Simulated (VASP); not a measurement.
# SbPd (P6_3/mmc) in VASP: notebook

The runs below take SbPd through single point, with PBEsol+D3(BJ), PBEsol.

Program: VASP 6.6.1. These are calculated values, not measurements. Logs are shortened: lines on timing, memory, paths and dates and some standing lists are left out, and cuts for length are marked.

### Step 1. The cell of the first run

It takes space group P6_3/mmc (No. 194, hexagonal). Conventional cell: a = 4.032 Å, b = 4.032 Å, c = 5.509 Å, α = 90.00°, β = 90.00°, γ = 120.00°. Within 3.7 Å of Sb (site symmetry -6m2) lie 6 Pd at 2.70 Å and 6 Sb at 3.61 Å. Within 3.6 Å of Pd (site symmetry -3m) lie 6 Sb at 2.70 Å and 2 Pd at 2.75 Å.

### Step 2. Single point, PBEsol+D3(BJ)

Contents of INCAR:

```
  PREC = Accurate
  ENCUT = 520
  EDIFF = 1E-6
  ISMEAR = 1
  SIGMA = 0.3
  LREAL = F
  LASPH = T
  NELM = 60
  ALGO = Normal
  ISIF = 2
  LWAVE = F
  LCHARG = F
  GGA = PS
  IVDW = 12
  NBANDS = 23
```

Contents of KPOINTS:

```
regular mesh
0
Gamma
  4 4 3
```

Contents of POSCAR:

```
SbPd
1.0
    4.0316765805      0.0000000000      0.0000000000
   -2.0158382903      3.4915343386      0.0000000000
    0.0000000000      0.0000000000      5.5091302892
Sb Pd
2 2
Direct
    0.3333333333      0.6666666667      0.2500000000
    0.6666666667      0.3333333333      0.7500000000
    0.0000000000      0.0000000000      0.0000000000
    0.0000000000      0.0000000000      0.5000000000
```

Potentials or basis: VASP PAW PBE potentials, release 64 (Sb, Pd).

Command:

```bash
> cat potpaw_PBE.64/Sb/POTCAR potpaw_PBE.64/Pd/POTCAR > POTCAR
> mpirun -np 1 vasp_std > vasp.out
```

OUTCAR:

```text
PREC = Accurate
   ENCUT = 520
   EDIFF = 1E-6
   ISMEAR = 1
   LREAL = F
   LASPH = T
   NELM = 60
   ISIF = 2
   GGA = PS
   IVDW = 12
 IVDW          = 12

 ion  position               nearest neighbor table
   1  0.333  0.667  0.250-   3 2.70   4 2.70   3 2.70   4 2.70   3 2.70   4 2.70   2 3.61   2 3.61
                             2 3.61   2 3.61   2 3.61   2 3.61
   2  0.667  0.333  0.750-   3 2.70   4 2.70   3 2.70   4 2.70   3 2.70   4 2.70   1 3.61   1 3.61
                             1 3.61   1 3.61   1 3.61   1 3.61
   3  0.000  0.000  0.000-   1 2.70   2 2.70   2 2.70   1 2.70   2 2.70   1 2.70   4 2.75   4 2.75

   4  0.000  0.000  0.500-   1 2.70   2 2.70   2 2.70   1 2.70   2 2.70   1 2.70   3 2.75   3 2.75

  LATTYP: Found a hexagonal cell.
 ALAT       =     4.0316765805
 C/A-ratio  =     1.3664613664

  Lattice vectors:

 A1 = (   4.0316765805,   0.0000000000,   0.0000000000)
 A2 = (  -2.0158382903,   3.4915343386,   0.0000000000)
 A3 = (   0.0000000000,   0.0000000000,   5.5091302892)

Analysis of symmetry for initial positions (statically):
=====================================================================
 Subroutine PRICEL returns:
 Original cell was already a primitive cell.

 Routine SETGRP: Setting up the symmetry group for a
 hexagonal supercell.

 Subroutine GETGRP returns: Found 24 space group operations
 (whereof 12 operations were pure point group operations)
 out of a pool of 24 trial point group operations.

The static configuration has the point symmetry D_3d.
 The point group associated with its full space group is D_6h.

Analysis of symmetry for dynamics (positions and initial velocities):
=====================================================================
 Subroutine PRICEL returns:
 Original cell was already a primitive cell.

 Routine SETGRP: Setting up the symmetry group for a
 hexagonal supercell.

 Subroutine GETGRP returns: Found 24 space group operations
 (whereof 12 operations were pure point group operations)
 out of a pool of 24 trial point group operations.

The dynamic configuration has the point symmetry D_3d.
 The point group associated with its full space group is D_6h.

 Subroutine INISYM returns: Found 24 space group operations
 (whereof 12 operations are pure point group operations),
 and found     1 'primitive' translations

----------------------------------------------------------------------------------------

                                     Primitive cell

  volume of cell :      77.5506

  direct lattice vectors                    reciprocal lattice vectors
     4.031676581  0.000000000  0.000000000     0.248035769  0.143203518  0.000000000
    -2.015838290  3.491534339  0.000000000     0.000000000  0.286407036  0.000000000
     0.000000000  0.000000000  5.509130289     0.000000000  0.000000000  0.181516854

  length of vectors
     4.031676581  4.031676581  5.509130289     0.286407036  0.286407036  0.181516854

  position of ions in fractional coordinates (direct lattice)
     0.333333333  0.666666667  0.250000000
     0.666666667  0.333333333  0.750000000
     0.000000000  0.000000000  0.000000000
     0.000000000  0.000000000  0.500000000

  ion indices of the primitive-cell ions
   primitive index   ion index
                 1           1
                 2           2
                 3           3
                 4           4

----------------------------------------------------------------------------------------

 KPOINTS: regular mesh

Automatic generation of k-mesh.
 Grid dimensions read from file:
 generate k-points for:    4    4    3

 Generating k-lattice:

  Cartesian coordinates                     Fractional coordinates (reciprocal lattice)
     0.062008942  0.035800879  0.000000000     0.250000000  0.000000000  0.000000000
     0.000000000  0.071601759  0.000000000     0.000000000  0.250000000  0.000000000
     0.000000000  0.000000000  0.060505618     0.000000000  0.000000000  0.333333333

  Length of vectors
     0.071601759  0.071601759  0.060505618

  Shift w.r.t. Gamma in fractional coordinates (k-lattice)
     0.000000000  0.000000000  0.000000000

 Subroutine IBZKPT returns following result:
 ===========================================

 Found      8 irreducible k-points:

 Following reciprocal coordinates:
            Coordinates               Weight
  0.000000  0.000000  0.000000      1.000000
  0.250000  0.000000  0.000000      6.000000
  0.500000  0.000000  0.000000      3.000000
  0.250000  0.250000  0.000000      6.000000
  0.000000  0.000000  0.333333      2.000000
  0.250000  0.000000  0.333333     12.000000
  0.500000  0.000000  0.333333      6.000000
  0.250000  0.250000  0.333333     12.000000
   k-points           NKPTS =      8   k-points in BZ     NKDIM =      8   number of bands    NBANDS=     23
   number of dos      NEDOS =    301   number of ions     NIONS =      4
   total plane-waves  NPLWV =  37800
   dimension x,y,z NGX =    30 NGY =   30 NGZ =   42
   dimension x,y,z NGXF=    60 NGYF=   60 NGZF=   84
   ions per type =               2   2
   NGX,Y,Z   is equivalent  to a cutoff of  12.37, 12.37, 12.67 a.u.
   NGXF,Y,Z  is equivalent  to a cutoff of  24.74, 24.74, 25.35 a.u.
 SYSTEM =  unknown system
   PREC   = accura    normal or accurate (medium, high low for compatibility)
   ISTART =      0    job   : 0-new  1-cont  2-samecut
   ICHARG =      2    charge: 1-file 2-atom 10-const
   ISPIN  =      1    spin polarized calculation?
   LNONCOLLINEAR =      F non collinear calculations
   LSORBIT =      F    spin-orbit coupling
   LASPH  =      T    aspherical Exc in radial PAW
   ENCUT  =  520.0 eV  38.22 Ry    6.18 a.u.   7.50  7.50 10.24*2*pi/ulx,y,z
   NELM   =     60;   NELMIN=  2; NELMDL= -5     # of ELM steps
   EDIFF  = 0.1E-05   stopping-criterion for ELM
   LREAL  =      F    real-space projection
   EDIFFG = 0.1E-04   stopping-criterion for IOM
   NSW    =      0    number of steps for IOM
   IBRION =     -1    ionic relax: 0-MD 1-quasi-New 2-CG
   NFREE  =      0    steps in history (QN), initial steepest desc. (CG)
   ISIF   =      2    stress and relaxation
   ISYM   =      2    0-nonsym 1-usesym 2-fastsym
   POTIM  = 0.5000    time-step for ionic-motion
   TEBEG  =    0.0;   TEEND  =   0.0 temperature during run
   PSTRESS=    0.0 pullay stress
   NELECT =      30.0000    total number of electrons
   NUPDOWN=      -1.0000    fix difference up-down
   EMIN   =  10.00;   EMAX   =-10.00  energy-range for DOS
   EFERMI =   0.00;   METHOD = LEGACY
   ISMEAR =     1;   SIGMA  =   0.30  broadening in eV -4-tet -1-fermi 0-gaus
   EFERMI_NEDOS =   21; number of points for ismear=-14 and -15
   IALGO  =     38    algorithm
   IMIX   =      4    mixing-type and parameters
     AMIX     =   0.40;   BMIX     =  1.00
     AMIX_MAG =   1.60;   BMIX_MAG =  1.00
  volume/ion in A,a.u.               =      19.39       130.83
  Fermi-wavevector in a.u.,A,eV,Ry     =   1.192853  2.254165 19.359704  1.422898
  Thomas-Fermi vector in A             =   2.328881
   LORBIT       =      0    0 simple, 1 ext, 2 COOP (PROOUT), +10 PAW based schemes
   GGA     = PS    functional components
   LHFCALC =     F    Hartree Fock is set to
   AEXX    =    0.0000 exact exchange contribution
   IVDW    =    12    specifies the selected vdW correction
   LEPSILON=     F    determine dielectric tensor
   LRPA    =     F    only Hartree local field effects (RPA)
 non-spin polarized calculation
 Methfessel and Paxton  Order N= 1 SIGMA  =   0.30
  energy-cutoff  :      520.00
  volume of cell :       77.55
 maximum number of plane-waves:      2098
 NGX is ok and might be reduce to    30
   NGX = 15   NGY = 15   NGZ = 21

 number of electron      30.0000008 magnetization

 Free energy of the ion-electron system (eV)
  ---------------------------------------------------
  ext. energy  EPLUGINS =         0.00000000
  ---------------------------------------------------
  free energy    TOTEN  =       -22.87476312 eV

  energy without entropy =      -22.87556815  energy(sigma->0) =      -22.87503146

 E-fermi :  10.0247     XC(G=0): -11.6765

 val. band max:        9.9941748571   @ k =   0.0000   0.0000   0.0000
 cond. band min:      10.0977397493   @ k =   0.2500   0.0000   0.3333
 fundamental gap:      0.1035648922
 Fermi energy:        10.0247457502

 k-point     1 :       0.0000    0.0000    0.0000
  band No.  band energies     occupation
      1      -2.4259      2.00000
      2       1.1822      2.00000
      3       3.5916      2.00000
      4       4.5093      2.00000
      5       4.5093      2.00000
      6       4.9606      2.00000
[... 15 lines left out ...]
     22      15.9880     -0.00000
     23      18.7567      0.00000

 k-point     2 :       0.2500    0.0000    0.0000
  band No.  band energies     occupation
      1      -1.7009      2.00000
      2       0.7504      2.00000
      3       4.4291      2.00000
      4       4.6450      2.00000
      5       4.7114      2.00000
      6       5.1556      2.00000
[... 15 lines left out ...]
     22      16.7128      0.00000
     23      17.3834      0.00000

 k-point     3 :       0.5000    0.0000    0.0000
  band No.  band energies     occupation
      1      -0.1289      2.00000
      2      -0.1141      2.00000
      3       3.3606      2.00000
      4       4.6335      2.00000
      5       5.0842      2.00000
      6       5.1825      2.00000
[... 15 lines left out ...]
     22      16.4759      0.00000
     23      20.6037      0.00000

 k-point     4 :       0.2500    0.2500    0.0000
  band No.  band energies     occupation
      1      -0.5215      2.00000
      2       0.3365      2.00000
      3       3.8763      2.00000
      4       4.5484      2.00000
      5       4.6009      2.00000
      6       5.5691      2.00000
[... 15 lines left out ...]
     22      18.3856      0.00000
     23      19.4906      0.00000

 k-point     5 :       0.0000    0.0000    0.3333
  band No.  band energies     occupation
      1      -1.8852      2.00000
      2      -0.3668      2.00000
      3       4.9088      2.00000
      4       4.9088      2.00000
      5       5.3013      2.00000
      6       5.4550      2.00000
[... 15 lines left out ...]
     22      16.6263      0.00000
     23      17.2434      0.00000

 k-point     6 :       0.2500    0.0000    0.3333
  band No.  band energies     occupation
      1      -1.2318      2.00000
      2      -0.0530      2.00000
      3       4.2393      2.00000
      4       4.8453      2.00000
      5       5.0125      2.00000
      6       5.4853      2.00000
[... 15 lines left out ...]
     22      17.8865      0.00000
     23      18.0242      0.00000

 k-point     7 :       0.5000    0.0000    0.3333
  band No.  band energies     occupation
      1      -0.0300      2.00000
      2      -0.0116      2.00000
      3       3.5671      2.00000
      4       4.3592      2.00000
      5       4.9966      2.00000
      6       5.4745      2.00000
[... 15 lines left out ...]
     22      18.1983      0.00000
     23      18.6676      0.00000

 k-point     8 :       0.2500    0.2500    0.3333
  band No.  band energies     occupation
      1      -0.2630      2.00000
      2       0.1827      2.00000
      3       4.1064      2.00000
      4       4.3442      2.00000
      5       4.9384      2.00000
      6       5.3350      2.00000
[... 15 lines left out ...]
     22      17.7368      0.00000
     23      17.7787      0.00000

------------------------ aborting loop because EDIFF is reached ----------------------------------------

 Edisp (eV)   -2.33646

 E8    (eV) :    -1.5840

  FORCE on cell =-STRESS in cart. coord.  units (eV):
  Direction    XX          YY          ZZ          XY          YZ          ZX
  --------------------------------------------------------------------------------------
  -------------------------------------------------------------------------------------
  Total      -0.05780    -0.05780    -0.05116     0.00000    -0.00000     0.00000
  in kB      -1.19407    -1.19407    -1.05704     0.00000    -0.00000     0.00000
  external pressure =       -1.15 kB  Pullay stress =        0.00 kB

 VOLUME and BASIS-vectors are now :
 -----------------------------------------------------------------------------
  energy-cutoff  :      520.00
  volume of cell :       77.55
      direct lattice vectors                 reciprocal lattice vectors
     4.031676581  0.000000000  0.000000000     0.248035769  0.143203518  0.000000000
    -2.015838290  3.491534339  0.000000000     0.000000000  0.286407036  0.000000000
     0.000000000  0.000000000  5.509130289     0.000000000  0.000000000  0.181516854

 POSITION                                       TOTAL-FORCE (eV/Angst)
 -----------------------------------------------------------------------------------
     -0.00000      2.32769      1.37728         0.000000     -0.000000      0.000000
      2.01584      1.16384      4.13185         0.000000      0.000000      0.000000
      0.00000      0.00000      0.00000        -0.000000      0.000000      0.000000
      0.00000      0.00000      2.75457        -0.000000      0.000000      0.000000
 -----------------------------------------------------------------------------------
    total drift:                               -0.000000      0.000000      0.000000

  FREE ENERGIE OF THE ION-ELECTRON SYSTEM (eV)
  ---------------------------------------------------
  free  energy   TOTEN  =       -25.2112210353 eV

  energy  without entropy=      -25.2120260645  energy(sigma->0) =      -25.21148938
```

Run time: 16 s. Hardware: 1 thread of AMD EPYC 7R43 (Zen 3), shared host; peak memory 0.16 GiB.

Results:

* Free energy: -25.2112 eV
* Pressure: -0.1 GPa
* Band gap on the k mesh: zero (bands 15 and 16 overlap by 2.38 eV)
* Dispersion energy per atom: -0.584 eV

Levels at points of the mesh, in eV from the Fermi level:
| k point | band 11 | band 12 | band 13 | band 14 | band 15 | band 16 | band 17 | band 18 | band 19 | band 20 |
| --- | --- | --- | --- | --- | --- | --- | --- | --- | --- | --- |
| (0.00, 0.00, 0.00) | -2.44 | -2.44 | -0.03 | 0.60 | 0.60 | 2.80 | 3.07 | 3.34 | 3.34 | 5.96 |
| (0.50, 0.00, 0.00) | -3.04 | -2.60 | -2.45 | -2.41 | -2.38 | -0.60 | 1.68 | 4.24 | 4.44 | 4.95 |

Caveat: the k points lie up to 0.45 Å⁻¹ apart, too coarse for converged energies and pressures of a metal; so wide a smearing shifts energies and pressures; the PAW data sets were made with another functional, which shifts forces and pressure a little; spin-orbit coupling is left out, which moves the levels of the heavy elements.

### Step 3. Single point, PBEsol

This run uses another cell than the first one, of 20.11 Å³/atom.

Contents of INCAR:

```
PREC = Accurate ; ENCUT = 520
EDIFF = 1E-6 ; ISMEAR = 1
SIGMA = 0.3 ; LREAL = False
LASPH = True ; NELM = 100
ALGO = Normal ; ISIF = 2
LWAVE = False ; LCHARG = False
GGA = PS ; NBANDS = 23
```

KPOINTS is that of step 2.

Contents of POSCAR:

```
SbPd
1.0
    4.0880014086      0.0000000000      0.0000000000
   -2.0440007043      3.5403130705      0.0000000000
    0.0000000000      0.0000000000      5.5579523836
Sb Pd
2 2
Direct
    0.3333333333      0.6666666667      0.2500000000
    0.6666666667      0.3333333333      0.7500000000
    0.0000000000      0.0000000000      0.0000000000
    0.0000000000      0.0000000000      0.5000000000
```

Potentials or basis: VASP PAW PBE potentials, release 64 (Sb, Pd).

Command:

```bash
> cat potpaw_PBE.64/Sb/POTCAR potpaw_PBE.64/Pd/POTCAR > POTCAR
> mpirun -np 1 vasp_std > vasp.out
```

It took 15 s on 1 thread of AMD EPYC 7R43 (Zen 3), shared host; peak memory 0.16 GiB.

It converged, with:

```yaml
Free_energy: -22.9155 eV
Pressure: -0.1 GPa
Band_gap_on_the_k_mesh: zero (bands 15 and 16 overlap by 2.30 eV)
```

Levels at points of the mesh, in eV from the Fermi level:
```tsv
k point	band 11	band 12	band 13	band 14	band 15	band 16	band 17	band 18	band 19	band 20
(0.00, 0.00, 0.00)	-2.26	-2.26	0.02	0.60	0.60	2.76	3.09	3.22	3.22	5.56
(0.50, 0.00, 0.00)	-2.83	-2.41	-2.31	-2.24	-2.23	-0.65	1.67	4.10	4.42	4.93
```

Caveat: the k points lie up to 0.44 Å⁻¹ apart, too coarse for converged energies and pressures of a metal; so wide a smearing shifts energies and pressures; the PAW data sets were made with another functional, which shifts forces and pressure a little; spin-orbit coupling is left out, which moves the levels of the heavy elements.
